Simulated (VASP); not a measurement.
# SrTl (Pm-3m) in VASP: settings compared

One crystal, SrTl, is run at these levels: LDA, PBEsol, BLYP+D3(BJ); tasks: single point, relaxation of cell and atoms.

All numbers are computed with VASP 6.6.1; they aren't measurements. Logs are shortened: lines on timing, memory, paths and dates and some standing lists are left out, and cuts for length are marked.

**1. The structure**

The structure is cubic, space group Pm-3m (No. 221). Conventional cell: a = 3.956 Å, b = 3.956 Å, c = 3.956 Å, α = 90.00°, β = 90.00°, γ = 90.00°. Around Sr (site symmetry m-3m) lie 8 Tl at 3.43 Å. Tl (site symmetry m-3m) is surrounded by 8 Sr at 3.43 Å.

**2. Single point, LDA**

The input, INCAR:

```
ALGO     = Normal         # electronic algorithm
EDIFF    = 1E-7           # SCF threshold, eV
ENCUT    = 520            # plane-wave cutoff, eV
GGA      = CA             # functional
ISIF     = 2              # what is computed and relaxed
ISMEAR   = -1             # smearing method
LASPH    = True           # aspherical terms in the spheres
LCHARG   = True           # write CHGCAR
LELF     = True           # ELF
LREAL    = False          # projectors in reciprocal space
LVHAR    = True         
LWAVE    = False          # write WAVECAR
NBANDS   = 18             # bands
NELM     = 80             # most SCF steps
PREC     = Accurate       # precision mode
SIGMA    = 0.1            # smearing width, eV
```

The input, KPOINTS:

```
k-points
0
Gamma
  6 6 6
```

The input, POSCAR:

```
SrTl
1.0
    3.9557193304      0.0000000000      0.0000000000
    0.0000000000      3.9557193304      0.0000000000
    0.0000000000      0.0000000000      3.9557193304
Sr Tl
1 1
Direct
    0.0000000000      0.0000000000      0.0000000000
    0.5000000000      0.5000000000      0.5000000000
```

Potentials or basis: VASP PAW LDA potentials, release 64 (Sr_sv, Tl_d).

Started as:

```
$ cat potpaw_LDA.64/Sr_sv/POTCAR potpaw_LDA.64/Tl_d/POTCAR > POTCAR
$ mpirun -np 1 vasp_std > vasp.out
```

OUTCAR:

```text
EDIFF = 1E-7
   ENCUT = 520
   GGA = CA
   ISIF = 2
   ISMEAR = -1
   LASPH = True
   LREAL = False
   NELM = 80
   PREC = Accurate

 ion  position               nearest neighbor table
   1  0.000  0.000  0.000-   2 3.43   2 3.43   2 3.43   2 3.43   2 3.43   2 3.43   2 3.43   2 3.43

   2  0.500  0.500  0.500-   1 3.43   1 3.43   1 3.43   1 3.43   1 3.43   1 3.43   1 3.43   1 3.43

  LATTYP: Found a simple cubic cell.
 ALAT       =     3.9557193304

  Lattice vectors:

 A1 = (   3.9557193304,   0.0000000000,   0.0000000000)
 A2 = (   0.0000000000,   3.9557193304,   0.0000000000)
 A3 = (   0.0000000000,   0.0000000000,   3.9557193304)

Analysis of symmetry for initial positions (statically):
=====================================================================
 Subroutine PRICEL returns:
 Original cell was already a primitive cell.

 Routine SETGRP: Setting up the symmetry group for a
 simple cubic supercell.

 Subroutine GETGRP returns: Found 48 space group operations
 (whereof 48 operations were pure point group operations)
 out of a pool of 48 trial point group operations.

The static configuration has the point symmetry O_h .

Analysis of symmetry for dynamics (positions and initial velocities):
=====================================================================
 Subroutine PRICEL returns:
 Original cell was already a primitive cell.

 Routine SETGRP: Setting up the symmetry group for a
 simple cubic supercell.

 Subroutine GETGRP returns: Found 48 space group operations
 (whereof 48 operations were pure point group operations)
 out of a pool of 48 trial point group operations.

The dynamic configuration has the point symmetry O_h .

 Subroutine INISYM returns: Found 48 space group operations
 (whereof 48 operations are pure point group operations),
 and found     1 'primitive' translations

----------------------------------------------------------------------------------------

                                     Primitive cell

  volume of cell :      61.8980

  direct lattice vectors                    reciprocal lattice vectors
     3.955719330  0.000000000  0.000000000     0.252798522  0.000000000  0.000000000
     0.000000000  3.955719330  0.000000000     0.000000000  0.252798522  0.000000000
     0.000000000  0.000000000  3.955719330     0.000000000  0.000000000  0.252798522

  length of vectors
     3.955719330  3.955719330  3.955719330     0.252798522  0.252798522  0.252798522

  position of ions in fractional coordinates (direct lattice)
     0.000000000  0.000000000  0.000000000
     0.500000000  0.500000000  0.500000000

  ion indices of the primitive-cell ions
   primitive index   ion index
                 1           1
                 2           2

----------------------------------------------------------------------------------------

 KPOINTS: k-points

Automatic generation of k-mesh.
 Grid dimensions read from file:
 generate k-points for:    6    6    6

 Generating k-lattice:

  Cartesian coordinates                     Fractional coordinates (reciprocal lattice)
     0.042133087  0.000000000  0.000000000     0.166666667  0.000000000  0.000000000
     0.000000000  0.042133087  0.000000000     0.000000000  0.166666667  0.000000000
     0.000000000  0.000000000  0.042133087     0.000000000  0.000000000  0.166666667

  Length of vectors
     0.042133087  0.042133087  0.042133087

  Shift w.r.t. Gamma in fractional coordinates (k-lattice)
     0.000000000  0.000000000  0.000000000

 Subroutine IBZKPT returns following result:
 ===========================================

 Found     20 irreducible k-points:

 Following reciprocal coordinates:
            Coordinates               Weight
  0.000000  0.000000  0.000000      1.000000
  0.166667  0.000000  0.000000      6.000000
  0.333333  0.000000  0.000000      6.000000
  0.500000  0.000000  0.000000      3.000000
  0.166667  0.166667  0.000000     12.000000
  0.333333  0.166667  0.000000     24.000000
[... 12 lines left out ...]
  0.500000  0.500000  0.333333      6.000000
  0.500000  0.500000  0.500000      1.000000
   k-points           NKPTS =     20   k-points in BZ     NKDIM =     20   number of bands    NBANDS=     18
   number of dos      NEDOS =    301   number of ions     NIONS =      2
   total plane-waves  NPLWV =  27000
   dimension x,y,z NGX =    30 NGY =   30 NGZ =   30
   dimension x,y,z NGXF=    60 NGYF=   60 NGZF=   60
   ions per type =               1   1
   NGX,Y,Z   is equivalent  to a cutoff of  12.61, 12.61, 12.61 a.u.
   NGXF,Y,Z  is equivalent  to a cutoff of  25.22, 25.22, 25.22 a.u.
 SYSTEM =  unknown system
   PREC   = accura    normal or accurate (medium, high low for compatibility)
   ISTART =      0    job   : 0-new  1-cont  2-samecut
   ICHARG =      2    charge: 1-file 2-atom 10-const
   ISPIN  =      1    spin polarized calculation?
   LNONCOLLINEAR =      F non collinear calculations
   LSORBIT =      F    spin-orbit coupling
   LASPH  =      T    aspherical Exc in radial PAW
   ENCUT  =  520.0 eV  38.22 Ry    6.18 a.u.   7.36  7.36  7.36*2*pi/ulx,y,z
   NELM   =     80;   NELMIN=  2; NELMDL= -5     # of ELM steps
   EDIFF  = 0.1E-06   stopping-criterion for ELM
   LREAL  =      F    real-space projection
   EDIFFG = 0.1E-05   stopping-criterion for IOM
   NSW    =      0    number of steps for IOM
   IBRION =     -1    ionic relax: 0-MD 1-quasi-New 2-CG
   NFREE  =      0    steps in history (QN), initial steepest desc. (CG)
   ISIF   =      2    stress and relaxation
   ISYM   =      2    0-nonsym 1-usesym 2-fastsym
   POTIM  = 0.5000    time-step for ionic-motion
   TEBEG  =    0.0;   TEEND  =   0.0 temperature during run
   PSTRESS=    0.0 pullay stress
   NELECT =      23.0000    total number of electrons
   NUPDOWN=      -1.0000    fix difference up-down
   EMIN   =  10.00;   EMAX   =-10.00  energy-range for DOS
   EFERMI =   0.00;   METHOD = LEGACY
   ISMEAR =    -1;   SIGMA  =   0.10  broadening in eV -4-tet -1-fermi 0-gaus
   EFERMI_NEDOS =   21; number of points for ismear=-14 and -15
   IALGO  =     38    algorithm
   IMIX   =      4    mixing-type and parameters
     AMIX     =   0.40;   BMIX     =  1.00
     AMIX_MAG =   1.60;   BMIX_MAG =  1.00
  volume/ion in A,a.u.               =      30.95       208.85
  Fermi-wavevector in a.u.,A,eV,Ry     =   1.176952  2.224116 18.846998  1.385215
  Thomas-Fermi vector in A             =   2.313307
   LORBIT       =      0    0 simple, 1 ext, 2 COOP (PROOUT), +10 PAW based schemes
   GGA     = CA    functional components
   LHFCALC =     F    Hartree Fock is set to
   AEXX    =    0.0000 exact exchange contribution
   IVDW    =     0    specifies the selected vdW correction
   LEPSILON=     F    determine dielectric tensor
   LRPA    =     F    only Hartree local field effects (RPA)
 non-spin polarized calculation
  energy-cutoff  :      520.00
  volume of cell :       61.90
 maximum number of plane-waves:      1743
 NGX is ok and might be reduce to    30
   NGX = 15   NGY = 15   NGZ = 15

 number of electron      23.0000002 magnetization

 Free energy of the ion-electron system (eV)
  ---------------------------------------------------
  ext. energy  EPLUGINS =         0.00000000
  ---------------------------------------------------
  free energy    TOTEN  =        -5.90169376 eV

  energy without entropy =       -5.86735875  energy(sigma->0) =       -5.88452625

 E-fermi :   4.7591     XC(G=0):  -9.8398

 val. band max:        4.7403735751   @ k =   0.3333   0.3333   0.3333
 cond. band min:       4.8819062040   @ k =   0.5000   0.3333   0.3333
 fundamental gap:      0.1415326289
 Fermi energy:         4.7590678635

 k-point     1 :       0.0000    0.0000    0.0000
  band No.  band energies     occupation
      1     -30.8767      2.00000
      2     -12.9285      2.00000
      3     -12.9285      2.00000
      4     -12.9285      2.00000
      5      -6.8673      2.00000
      6      -6.8673      2.00000
[... 10 lines left out ...]
     17       9.8533      0.00000
     18       9.8533      0.00000

 k-point     2 :       0.1667    0.0000    0.0000
  band No.  band energies     occupation
      1     -30.8729      2.00000
      2     -13.0041      2.00000
      3     -12.9247      2.00000
      4     -12.9247      2.00000
      5      -6.8618      2.00000
      6      -6.8196      2.00000
[... 10 lines left out ...]
     17      10.5450      0.00000
     18      10.5451      0.00000

 k-point     3 :       0.3333    0.0000    0.0000
  band No.  band energies     occupation
      1     -30.8653      2.00000
      2     -13.1500      2.00000
      3     -12.9170      2.00000
      4     -12.9170      2.00000
      5      -6.8509      2.00000
      6      -6.7374      2.00000
[... 10 lines left out ...]
     17      11.9546      0.00000
     18      11.9547      0.00000

 k-point     4 :       0.5000    0.0000    0.0000
  band No.  band energies     occupation
      1     -30.8615      2.00000
      2     -13.2204      2.00000
      3     -12.9132      2.00000
      4     -12.9132      2.00000
      5      -6.8454      2.00000
      6      -6.7427      2.00000
[... 291 lines left out ...]
      4     -13.0769      2.00000
      5      -6.8144      2.00000
      6      -6.7768      2.00000
[... 10 lines left out ...]
     17      11.2771      0.00000
     18      12.5644      0.00000

 k-point    19 :       0.5000    0.5000    0.3333
  band No.  band energies     occupation
      1     -30.8367      2.00000
      2     -13.1407      2.00000
      3     -13.1407      2.00000
      4     -13.0735      2.00000
      5      -6.7980      2.00000
      6      -6.7794      2.00000
[... 10 lines left out ...]
     17      11.2304      0.00000
     18      11.5875      0.00000

 k-point    20 :       0.5000    0.5000    0.5000
  band No.  band energies     occupation
      1     -30.8331      2.00000
      2     -13.1361      2.00000
      3     -13.1361      2.00000
      4     -13.1361      2.00000
      5      -6.7770      2.00000
      6      -6.7770      2.00000
[... 10 lines left out ...]
     17      11.2708      0.00000
     18      11.2708      0.00000

------------------------ aborting loop because EDIFF is reached ----------------------------------------

  FORCE on cell =-STRESS in cart. coord.  units (eV):
  Direction    XX          YY          ZZ          XY          YZ          ZX
  --------------------------------------------------------------------------------------
  -------------------------------------------------------------------------------------
  Total        0.0628399      0.0628399      0.0628399     -0.0000000      0.0000000     -0.0000000
  in kB        1.6265593      1.6265593      1.6265593     -0.0000000      0.0000000     -0.0000000
  external PRESSURE =       1.6265593 kB  Pullay stress =       0.0000000 kB

 VOLUME and BASIS-vectors are now :
 -----------------------------------------------------------------------------
  energy-cutoff  :      520.00
  volume of cell :       61.90
      direct lattice vectors                 reciprocal lattice vectors
     3.955719330  0.000000000  0.000000000     0.252798522  0.000000000  0.000000000
     0.000000000  3.955719330  0.000000000     0.000000000  0.252798522  0.000000000
     0.000000000  0.000000000  3.955719330     0.000000000  0.000000000  0.252798522

 POSITION                                       TOTAL-FORCE (eV/Angst)
 -----------------------------------------------------------------------------------
      0.00000      0.00000      0.00000         0.000000      0.000000      0.000000
      1.97786      1.97786      1.97786         0.000000      0.000000      0.000000
 -----------------------------------------------------------------------------------
    total drift:                                0.000000      0.000000      0.000000

  FREE ENERGIE OF THE ION-ELECTRON SYSTEM (eV)
  ---------------------------------------------------
  free  energy   TOTEN  =        -5.9016937568 eV

  energy  without entropy=       -5.8673587506  energy(sigma->0) =       -5.88452625
```

Wall time 25 s (1 thread of Intel Xeon Platinum 8375C at 2.90GHz (Ice Lake), shared host); peak memory 0.16 GiB.

What came out:

```yaml
Free_energy: -5.9017 eV
Pressure: 0.2 GPa
Band_gap_on_the_k_mesh: none (metal or under the smearing width)
```

Levels at points of the mesh, in eV from the Fermi level:
```
           k point  band 9  band 10  band 11  band 12  band 13  band 14
(0.00, 0.00, 0.00)  -11.48    -8.24     1.06     1.06     2.92     2.92
(0.50, 0.00, 0.00)  -11.44    -6.55    -3.23     1.40     1.46     1.46
(0.50, 0.50, 0.00)  -11.33    -6.19    -0.92    -0.92     0.87     3.67
(0.50, 0.50, 0.50)  -11.33    -4.77    -1.72    -1.72    -1.72     4.60
```

The run has no spin-orbit coupling, so splittings on Tl are missing.

**3. Single point, PBEsol**

This run uses another cell than the first one, of 32.63 Å³/atom, 1.054 times its volume.

The input, INCAR:

```
  ALGO = Normal
  EDIFF = 1E-7
  ENCUT = 520
  GGA = PS
  ISIF = 2
  ISMEAR = -1
  LASPH = T
  LCHARG = F
  LREAL = F
  LWAVE = F
  NBANDS = 18
  NELM = 100
  PREC = Accurate
  SIGMA = 0.1
```

KPOINTS is that of step 2.

The input, POSCAR:

```
SrTl
1.0
    4.0261697523      0.0000000000      0.0000000000
    0.0000000000      4.0261697523      0.0000000000
    0.0000000000      0.0000000000      4.0261697523
Sr Tl
1 1
Direct
    0.0000000000      0.0000000000      0.0000000000
    0.5000000000      0.5000000000      0.5000000000
```

Potentials or basis: VASP PAW PBE potentials, release 64 (Sr_sv, Tl_d).

Started as:

```
$ cat potpaw_PBE.64/Sr_sv/POTCAR potpaw_PBE.64/Tl_d/POTCAR > POTCAR
$ mpirun -np 1 vasp_std > vasp.out
```

It took 23 s on 1 thread of Intel Xeon Platinum 8375C at 2.90GHz (Ice Lake), shared host; peak memory 0.18 GiB.

Results (log left out):

- Free energy: -5.4348 eV
- Pressure: 0.0 GPa
- Band gap on the k mesh: none (metal or under the smearing width)

Levels at points of the mesh, in eV from the Fermi level:
| k point | band 9 | band 10 | band 11 | band 12 | band 13 | band 14 |
| --- | --- | --- | --- | --- | --- | --- |
| (0.00, 0.00, 0.00) | -11.38 | -8.00 | 1.13 | 1.13 | 2.82 | 2.82 |
| (0.50, 0.00, 0.00) | -11.34 | -6.46 | -3.09 | 1.50 | 1.53 | 1.53 |
| (0.50, 0.50, 0.00) | -11.24 | -6.06 | -0.91 | -0.91 | 0.86 | 3.64 |
| (0.50, 0.50, 0.50) | -11.24 | -4.77 | -1.55 | -1.55 | -1.55 | 4.30 |

Caveat: the PAW data sets were made with another functional, which shifts forces and pressure a little. The run has no spin-orbit coupling, so splittings on Tl are missing.

**4. Single point, BLYP+D3(BJ)**

This run uses another cell than the first one, of 32.33 Å³/atom, 1.045 times its volume.

The input, INCAR:

```
SYSTEM = SrTl
PREC = Accurate
ENCUT = 520
EDIFF = 1E-7
ISMEAR = -1
SIGMA = 0.1
LREAL = .False.
LASPH = .True.
NELM = 60
ALGO = Normal
ISIF = 2
LWAVE = .False.
LCHARG = .True.
GGA = B5
ALDAX = 1.0
AGGAX = 1.0
AGGAC = 1.0
ALDAC = 0.0
IVDW = 12
VDW_S6 = 1.0
VDW_S8 = 2.6996
VDW_A1 = 0.4298
VDW_A2 = 4.2359
LELF = .True.
LVHAR = .True.
NBANDS = 18
```

The input, KPOINTS:

```
regular mesh
0
Gamma
  6 6 6
  0 0 0
```

The input, POSCAR:

```
SrTl
1.0
    4.0138188903      0.0000000000      0.0000000000
    0.0000000000      4.0138188903      0.0000000000
    0.0000000000      0.0000000000      4.0138188903
Sr Tl
1 1
Direct
    0.0000000000      0.0000000000      0.0000000000
    0.5000000000      0.5000000000      0.5000000000
```

Started as:

```
$ cat potpaw_PBE.64/Sr_sv/POTCAR potpaw_PBE.64/Tl_d/POTCAR > POTCAR
$ mpirun -np 1 vasp_std > vasp.out
```

It took 42 s on 1 thread of Intel Xeon Platinum 8375C at 2.90GHz (Ice Lake), shared host; peak memory 0.19 GiB.

It converged, with:

```yaml
Free_energy: -5.0411 eV
Pressure: 0.1 GPa
Band_gap_on_the_k_mesh: none (metal or under the smearing width)
Dispersion_energy_per_atom: -0.785 eV
```

Levels at points of the mesh, in eV from the Fermi level:
| k point | band 8 | band 9 | band 10 | band 11 | band 12 | band 13 | band 14 | band 15 |
| --- | --- | --- | --- | --- | --- | --- | --- | --- |
| (0.00, 0.00, 0.00) | -11.48 | -11.48 | -8.09 | 1.17 | 1.17 | 2.77 | 2.77 | 2.77 |
| (0.50, 0.00, 0.00) | -11.47 | -11.44 | -6.59 | -3.03 | 1.40 | 1.40 | 1.51 | 4.75 |
| (0.50, 0.50, 0.00) | -11.52 | -11.34 | -6.21 | -0.88 | -0.88 | 0.98 | 3.50 | 3.50 |
| (0.50, 0.50, 0.50) | -11.34 | -11.34 | -4.94 | -1.61 | -1.61 | -1.61 | 4.61 | 4.61 |

Caveat: the PAW data sets were made with another functional, which shifts forces and pressure a little; pairwise dispersion overbinds metals, which lowers pressure and volume.

[end of part 1 of 2]
